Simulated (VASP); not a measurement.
# LiIn3 (Pm-3m) in VASP: notebook

One crystal, LiIn3, is run at these levels: PBEsol; tasks: single point.

Everything below comes from runs of VASP 6.6.1. Logs are shortened: lines on timing, memory, paths and dates and some standing lists are left out, and cuts for length are marked.

## 1. The structure

The structure is cubic, space group Pm-3m (No. 221). The conventional cell has a = 4.338 Å, b = 4.338 Å, c = 4.338 Å, α = 90.00°, β = 90.00°, γ = 90.00°. Li (site symmetry m-3m) is surrounded by 12 In at 3.07 Å. Around In (site symmetry 4/mmm) lie 4 Li at 3.07 Å and 8 In at 3.07 Å.

The cell comes from a database or a generator and needn't be the stable form of this composition.

## 2. Single point, PBEsol

INCAR reads:

```
ALGO     = Normal         # electronic algorithm
EDIFF    = 1E-6           # SCF threshold, eV
ENCUT    = 520            # plane-wave cutoff, eV
GGA      = PS             # functional
ISIF     = 2              # what is computed and relaxed
ISMEAR   = 0              # smearing method
LASPH    = T              # aspherical terms in the spheres
LCHARG   = F              # write CHGCAR
LREAL    = F              # projectors in reciprocal space
LWAVE    = F              # write WAVECAR
NBANDS   = 29             # bands
NELM     = 60             # most SCF steps
PREC     = Accurate       # precision mode
SIGMA    = 0.1            # smearing width, eV
```

KPOINTS reads:

```
k-points
0
Gamma
  5 5 5
```

POSCAR reads:

```
LiIn3
1.0
    4.3377989816      0.0000000000      0.0000000000
    0.0000000000      4.3377989816      0.0000000000
    0.0000000000      0.0000000000      4.3377989816
Li In
1 3
Direct
    0.5000000000      0.5000000000      0.5000000000
    0.5000000000      0.0000000000      0.0000000000
    0.0000000000      0.5000000000      0.0000000000
    0.0000000000      0.0000000000      0.5000000000
```

Potentials or basis: VASP PAW PBE potentials, release 64 (Li_sv, In_d).

The run is started by

```sh
cat potpaw_PBE.64/Li_sv/POTCAR potpaw_PBE.64/In_d/POTCAR > POTCAR
mpirun -np 1 vasp_std > vasp.out
```

OUTCAR:

```text
EDIFF = 1E-6
   ENCUT = 520
   GGA = PS
   ISIF = 2
   ISMEAR = 0
   LASPH = T
   LREAL = F
   NELM = 60
   PREC = Accurate

 ion  position               nearest neighbor table
   1  0.500  0.500  0.500-   2 3.07   3 3.07   4 3.07   2 3.07   3 3.07   2 3.07   4 3.07   2 3.07
                             3 3.07   4 3.07   3 3.07   4 3.07
   2  0.500  0.000  0.000-   1 3.07   3 3.07   4 3.07   1 3.07   4 3.07   1 3.07   3 3.07   1 3.07
                             3 3.07   4 3.07   4 3.07   3 3.07
   3  0.000  0.500  0.000-   1 3.07   2 3.07   4 3.07   1 3.07   4 3.07   2 3.07   4 3.07   4 3.07
                             1 3.07   2 3.07   1 3.07   2 3.07
   4  0.000  0.000  0.500-   1 3.07   2 3.07   3 3.07   2 3.07   3 3.07   1 3.07   3 3.07   3 3.07
                             1 3.07   2 3.07   2 3.07   1 3.07

  LATTYP: Found a simple cubic cell.
 ALAT       =     4.3377989816

  Lattice vectors:

 A1 = (   4.3377989816,   0.0000000000,   0.0000000000)
 A2 = (   0.0000000000,   4.3377989816,   0.0000000000)
 A3 = (   0.0000000000,   0.0000000000,   4.3377989816)

Analysis of symmetry for initial positions (statically):
=====================================================================
 Subroutine PRICEL returns:
 Original cell was already a primitive cell.

 Routine SETGRP: Setting up the symmetry group for a
 simple cubic supercell.

 Subroutine GETGRP returns: Found 48 space group operations
[... 9 lines left out ...]

 Routine SETGRP: Setting up the symmetry group for a
 simple cubic supercell.

 Subroutine GETGRP returns: Found 48 space group operations
[... 11 lines left out ...]
                                     Primitive cell

  volume of cell :      81.6222

  direct lattice vectors                    reciprocal lattice vectors
     4.337798982  0.000000000  0.000000000     0.230531660  0.000000000  0.000000000
     0.000000000  4.337798982  0.000000000     0.000000000  0.230531660  0.000000000
     0.000000000  0.000000000  4.337798982     0.000000000  0.000000000  0.230531660

  length of vectors
     4.337798982  4.337798982  4.337798982     0.230531660  0.230531660  0.230531660

  position of ions in fractional coordinates (direct lattice)
     0.500000000  0.500000000  0.500000000
     0.500000000  0.000000000  0.000000000
     0.000000000  0.500000000  0.000000000
     0.000000000  0.000000000  0.500000000

  ion indices of the primitive-cell ions
   primitive index   ion index
                 1           1
                 2           2
                 3           3
                 4           4

----------------------------------------------------------------------------------------

 KPOINTS: k-points

Automatic generation of k-mesh.
 Grid dimensions read from file:
 generate k-points for:    5    5    5

 Generating k-lattice:

  Cartesian coordinates                     Fractional coordinates (reciprocal lattice)
     0.046106332  0.000000000  0.000000000     0.200000000  0.000000000  0.000000000
     0.000000000  0.046106332  0.000000000     0.000000000  0.200000000  0.000000000
     0.000000000  0.000000000  0.046106332     0.000000000  0.000000000  0.200000000

  Length of vectors
     0.046106332  0.046106332  0.046106332

  Shift w.r.t. Gamma in fractional coordinates (k-lattice)
     0.000000000  0.000000000  0.000000000

 Subroutine IBZKPT returns following result:
 ===========================================

 Found     10 irreducible k-points:

 Following reciprocal coordinates:
            Coordinates               Weight
  0.000000  0.000000  0.000000      1.000000
  0.200000  0.000000  0.000000      6.000000
  0.400000  0.000000  0.000000      6.000000
  0.200000  0.200000  0.000000     12.000000
  0.400000  0.200000  0.000000     24.000000
  0.400000  0.400000  0.000000     12.000000
  0.200000  0.200000  0.200000      8.000000
  0.400000  0.200000  0.200000     24.000000
  0.400000  0.400000  0.200000     24.000000
  0.400000  0.400000  0.400000      8.000000
   k-points           NKPTS =     10   k-points in BZ     NKDIM =     10   number of bands    NBANDS=     29
   number of dos      NEDOS =    301   number of ions     NIONS =      4
   total plane-waves  NPLWV =  32768
   dimension x,y,z NGX =    32 NGY =   32 NGZ =   32
   dimension x,y,z NGXF=    64 NGYF=   64 NGZF=   64
   ions per type =               1   3
   NGX,Y,Z   is equivalent  to a cutoff of  12.26, 12.26, 12.26 a.u.
   NGXF,Y,Z  is equivalent  to a cutoff of  24.53, 24.53, 24.53 a.u.
 SYSTEM =  unknown system
   PREC   = accura    normal or accurate (medium, high low for compatibility)
   ISTART =      0    job   : 0-new  1-cont  2-samecut
   ICHARG =      2    charge: 1-file 2-atom 10-const
   ISPIN  =      1    spin polarized calculation?
   LNONCOLLINEAR =      F non collinear calculations
   LSORBIT =      F    spin-orbit coupling
   LASPH  =      T    aspherical Exc in radial PAW
   ENCUT  =  520.0 eV  38.22 Ry    6.18 a.u.   8.07  8.07  8.07*2*pi/ulx,y,z
   NELM   =     60;   NELMIN=  2; NELMDL= -5     # of ELM steps
   EDIFF  = 0.1E-05   stopping-criterion for ELM
   LREAL  =      F    real-space projection
   EDIFFG = 0.1E-04   stopping-criterion for IOM
   NSW    =      0    number of steps for IOM
   IBRION =     -1    ionic relax: 0-MD 1-quasi-New 2-CG
   NFREE  =      0    steps in history (QN), initial steepest desc. (CG)
   ISIF   =      2    stress and relaxation
   ISYM   =      2    0-nonsym 1-usesym 2-fastsym
   POTIM  = 0.5000    time-step for ionic-motion
   TEBEG  =    0.0;   TEEND  =   0.0 temperature during run
   PSTRESS=    0.0 pullay stress
   NELECT =      42.0000    total number of electrons
   NUPDOWN=      -1.0000    fix difference up-down
   EMIN   =  10.00;   EMAX   =-10.00  energy-range for DOS
   EFERMI =   0.00;   METHOD = LEGACY
   ISMEAR =     0;   SIGMA  =   0.10  broadening in eV -4-tet -1-fermi 0-gaus
   EFERMI_NEDOS =   21; number of points for ismear=-14 and -15
   IALGO  =     38    algorithm
   IMIX   =      4    mixing-type and parameters
     AMIX     =   0.40;   BMIX     =  1.00
     AMIX_MAG =   1.60;   BMIX_MAG =  1.00
  volume/ion in A,a.u.               =      20.41       137.70
  Fermi-wavevector in a.u.,A,eV,Ry     =   1.311863  2.479062 23.415418  1.720985
  Thomas-Fermi vector in A             =   2.442295
   LORBIT       =      0    0 simple, 1 ext, 2 COOP (PROOUT), +10 PAW based schemes
   GGA     = PS    functional components
   LHFCALC =     F    Hartree Fock is set to
   AEXX    =    0.0000 exact exchange contribution
   IVDW    =     0    specifies the selected vdW correction
   LEPSILON=     F    determine dielectric tensor
   LRPA    =     F    only Hartree local field effects (RPA)
 non-spin polarized calculation
 Gauss-broadening in eV      SIGMA  =   0.10
  energy-cutoff  :      520.00
  volume of cell :       81.62
 maximum number of plane-waves:      2221
   NGX = 17   NGY = 17   NGZ = 17

 number of electron      41.9999970 magnetization

 Free energy of the ion-electron system (eV)
  ---------------------------------------------------
  ext. energy  EPLUGINS =         0.00000000
  ---------------------------------------------------
  free energy    TOTEN  =       -11.37679596 eV

  energy without entropy =      -11.35857415  energy(sigma->0) =      -11.36768506

 E-fermi :   7.9570     XC(G=0): -10.5795

 val. band max:        7.9295608451   @ k =   0.4000   0.4000   0.2000
 cond. band min:       8.0620337648   @ k =   0.4000   0.2000   0.2000
 fundamental gap:      0.1324729197
 Fermi energy:         7.9569849748

 k-point     1 :       0.0000    0.0000    0.0000
  band No.  band energies     occupation
      1     -38.2394      2.00000
      2      -7.1604      2.00000
      3      -7.1281      2.00000
      4      -7.1281      2.00000
      5      -7.1281      2.00000
      6      -6.8611      2.00000
[... 21 lines left out ...]
     28      13.7633      0.00000
     29      13.7633      0.00000

 k-point     2 :       0.2000    0.0000    0.0000
  band No.  band energies     occupation
      1     -38.2394      2.00000
      2      -7.1136      2.00000
      3      -7.0968      2.00000
      4      -7.0541      2.00000
      5      -7.0541      2.00000
      6      -6.8481      2.00000
[... 21 lines left out ...]
     28      14.0165      0.00000
     29      14.0165      0.00000

 k-point     3 :       0.4000    0.0000    0.0000
  band No.  band energies     occupation
      1     -38.2393      2.00000
      2      -7.0884      2.00000
      3      -6.9641      2.00000
      4      -6.8556      2.00000
      5      -6.8556      2.00000
      6      -6.8164      2.00000
[... 21 lines left out ...]
     28      15.1610      0.00000
     29      15.3286      0.00000

 k-point     4 :       0.2000    0.2000    0.0000
  band No.  band energies     occupation
      1     -38.2393      2.00000
      2      -7.0662      2.00000
      3      -7.0597      2.00000
      4      -7.0146      2.00000
      5      -6.9876      2.00000
      6      -6.8163      2.00000
[... 21 lines left out ...]
     28      13.2385      0.00000
     29      14.4172      0.00000

 k-point     5 :       0.4000    0.2000    0.0000
  band No.  band energies     occupation
      1     -38.2393      2.00000
      2      -7.0259      2.00000
      3      -6.9468      2.00000
      4      -6.8477      2.00000
      5      -6.8371      2.00000
      6      -6.7934      2.00000
[... 21 lines left out ...]
     28      13.7627      0.00000
     29      15.1870      0.00000

 k-point     6 :       0.4000    0.4000    0.0000
  band No.  band energies     occupation
      1     -38.2392      2.00000
      2      -6.9239      2.00000
      3      -6.8945      2.00000
      4      -6.8548      2.00000
      5      -6.7559      2.00000
      6      -6.7428      2.00000
[... 21 lines left out ...]
     28      14.4923      0.00000
     29      16.0117      0.00000

 k-point     7 :       0.2000    0.2000    0.2000
  band No.  band energies     occupation
      1     -38.2393      2.00000
      2      -7.0751      2.00000
      3      -6.9835      2.00000
      4      -6.9835      2.00000
      5      -6.9426      2.00000
      6      -6.7530      2.00000
[... 21 lines left out ...]
     28      14.8245      0.00000
     29      14.8477      0.00000

 k-point     8 :       0.4000    0.2000    0.2000
  band No.  band energies     occupation
      1     -38.2392      2.00000
      2      -7.0191      2.00000
      3      -6.9166      2.00000
      4      -6.8708      2.00000
      5      -6.8198      2.00000
      6      -6.7697      2.00000
[... 21 lines left out ...]
     28      14.2382      0.00000
     29      15.9116      0.00000

 k-point     9 :       0.4000    0.4000    0.2000
  band No.  band energies     occupation
      1     -38.2392      2.00000
      2      -6.9664      2.00000
      3      -6.8940      2.00000
      4      -6.8674      2.00000
      5      -6.8336      2.00000
      6      -6.8174      2.00000
[... 21 lines left out ...]
     28      16.2997      0.00000
     29      16.4680      0.00000

 k-point    10 :       0.4000    0.4000    0.4000
  band No.  band energies     occupation
      1     -38.2392      2.00000
      2      -6.9870      2.00000
      3      -6.9283      2.00000
      4      -6.9283      2.00000
      5      -6.8864      2.00000
      6      -6.8348      2.00000
[... 21 lines left out ...]
     28      17.7924      0.00000
     29      17.7952      0.00000

------------------------ aborting loop because EDIFF is reached ----------------------------------------

  FORCE on cell =-STRESS in cart. coord.  units (eV):
  Direction    XX          YY          ZZ          XY          YZ          ZX
  --------------------------------------------------------------------------------------
  -------------------------------------------------------------------------------------
  Total        2.2878473      2.2878473      2.2878473     -0.0000000     -0.0000000      0.0000000
  in kB       44.9085828     44.9085828     44.9085828     -0.0000000     -0.0000000      0.0000000
  external PRESSURE =      44.9085828 kB  Pullay stress =       0.0000000 kB

 VOLUME and BASIS-vectors are now :
 -----------------------------------------------------------------------------
  energy-cutoff  :      520.00
  volume of cell :       81.62
      direct lattice vectors                 reciprocal lattice vectors
     4.337798982  0.000000000  0.000000000     0.230531660  0.000000000  0.000000000
     0.000000000  4.337798982  0.000000000     0.000000000  0.230531660  0.000000000
     0.000000000  0.000000000  4.337798982     0.000000000  0.000000000  0.230531660

 POSITION                                       TOTAL-FORCE (eV/Angst)
 -----------------------------------------------------------------------------------
      2.16890      2.16890      2.16890         0.000000      0.000000      0.000000
      2.16890      0.00000      0.00000         0.000000      0.000000      0.000000
      0.00000      2.16890      0.00000         0.000000      0.000000      0.000000
      0.00000      0.00000      2.16890         0.000000      0.000000      0.000000
 -----------------------------------------------------------------------------------
    total drift:                                0.000000      0.000000     -0.000000

  FREE ENERGIE OF THE ION-ELECTRON SYSTEM (eV)
  ---------------------------------------------------
  free  energy   TOTEN  =       -11.3767959606 eV

  energy  without entropy=      -11.3585741527  energy(sigma->0) =      -11.36768506
```

It took 8.6 s on 1 thread of Intel Xeon 6975P-C (Granite Rapids), shared host; peak memory 0.17 GiB.

Results:

```
Free energy            : -11.3768 eV
Band gap on the k mesh : none (metal or under the smearing width)
```

Levels at points of the mesh, in eV from the Fermi level:
```csv
k point,band 18,band 19,band 20,band 21,band 22,band 23,band 24,band 25
"(0.00, 0.00, 0.00)",-2.05,-2.05,-2.05,-1.23,-1.23,2.87,5.43,5.43
```

Caveat: the cutoff is under 1.25 times the usual one of these potentials, so pressure, stress and relaxed cells hold a basis-set (Pulay) error; the PAW data sets were made with another functional, which shifts forces and pressure a little.

## 3. Single point, PBEsol

This run uses another cell than the first one, of 20.97 Å³/atom, 1.028 times its volume.

INCAR reads:

```
SYSTEM = LiIn3
ALGO = Normal ; EDIFF = 1E-6
ENCUT = 520 ; GGA = PS
ISIF = 2 ; ISMEAR = 0
LASPH = .True. ; LCHARG = .False.
LREAL = .False. ; LWAVE = .False.
NBANDS = 29 ; NELM = 80
PREC = Accurate ; SIGMA = 0.1
```

KPOINTS reads:

```
k-points
0
Gamma
  5 5 5
  0 0 0
```

POSCAR reads:

```
LiIn3
1.0
    4.3775975256      0.0000000000      0.0000000000
    0.0000000000      4.3775975256      0.0000000000
    0.0000000000      0.0000000000      4.3775975256
Li In
1 3
Direct
    0.5000000000      0.5000000000      0.5000000000
    0.5000000000      0.0000000000      0.0000000000
    0.0000000000      0.5000000000      0.0000000000
    0.0000000000      0.0000000000      0.5000000000
```

Potentials or basis: VASP PAW PBE potentials, release 64 (Li_sv, In_d).

The run is started by

```sh
cat potpaw_PBE.64/Li_sv/POTCAR potpaw_PBE.64/In_d/POTCAR > POTCAR
mpirun -np 1 vasp_std > vasp.out
```

It took 12 s on 1 thread of Intel Xeon 6975P-C (Granite Rapids), shared host; peak memory 0.2 GiB.

Results (log left out):

| Quantity | Value |
| --- | --- |
| Free energy | -11.4297 eV |
| Band gap on the k mesh | none (metal or under the smearing width) |

Levels at points of the mesh, in eV from the Fermi level:
| k point | band 18 | band 19 | band 20 | band 21 | band 22 | band 23 | band 24 | band 25 |
| --- | --- | --- | --- | --- | --- | --- | --- | --- |
| (0.00, 0.00, 0.00) | -1.97 | -1.97 | -1.97 | -1.31 | -1.31 | 2.82 | 5.32 | 5.32 |

Caveat: the cutoff is under 1.25 times the usual one of these potentials, so pressure, stress and relaxed cells hold a basis-set (Pulay) error; the PAW data sets were made with another functional, which shifts forces and pressure a little.

(Continued in part 2 of 2.)
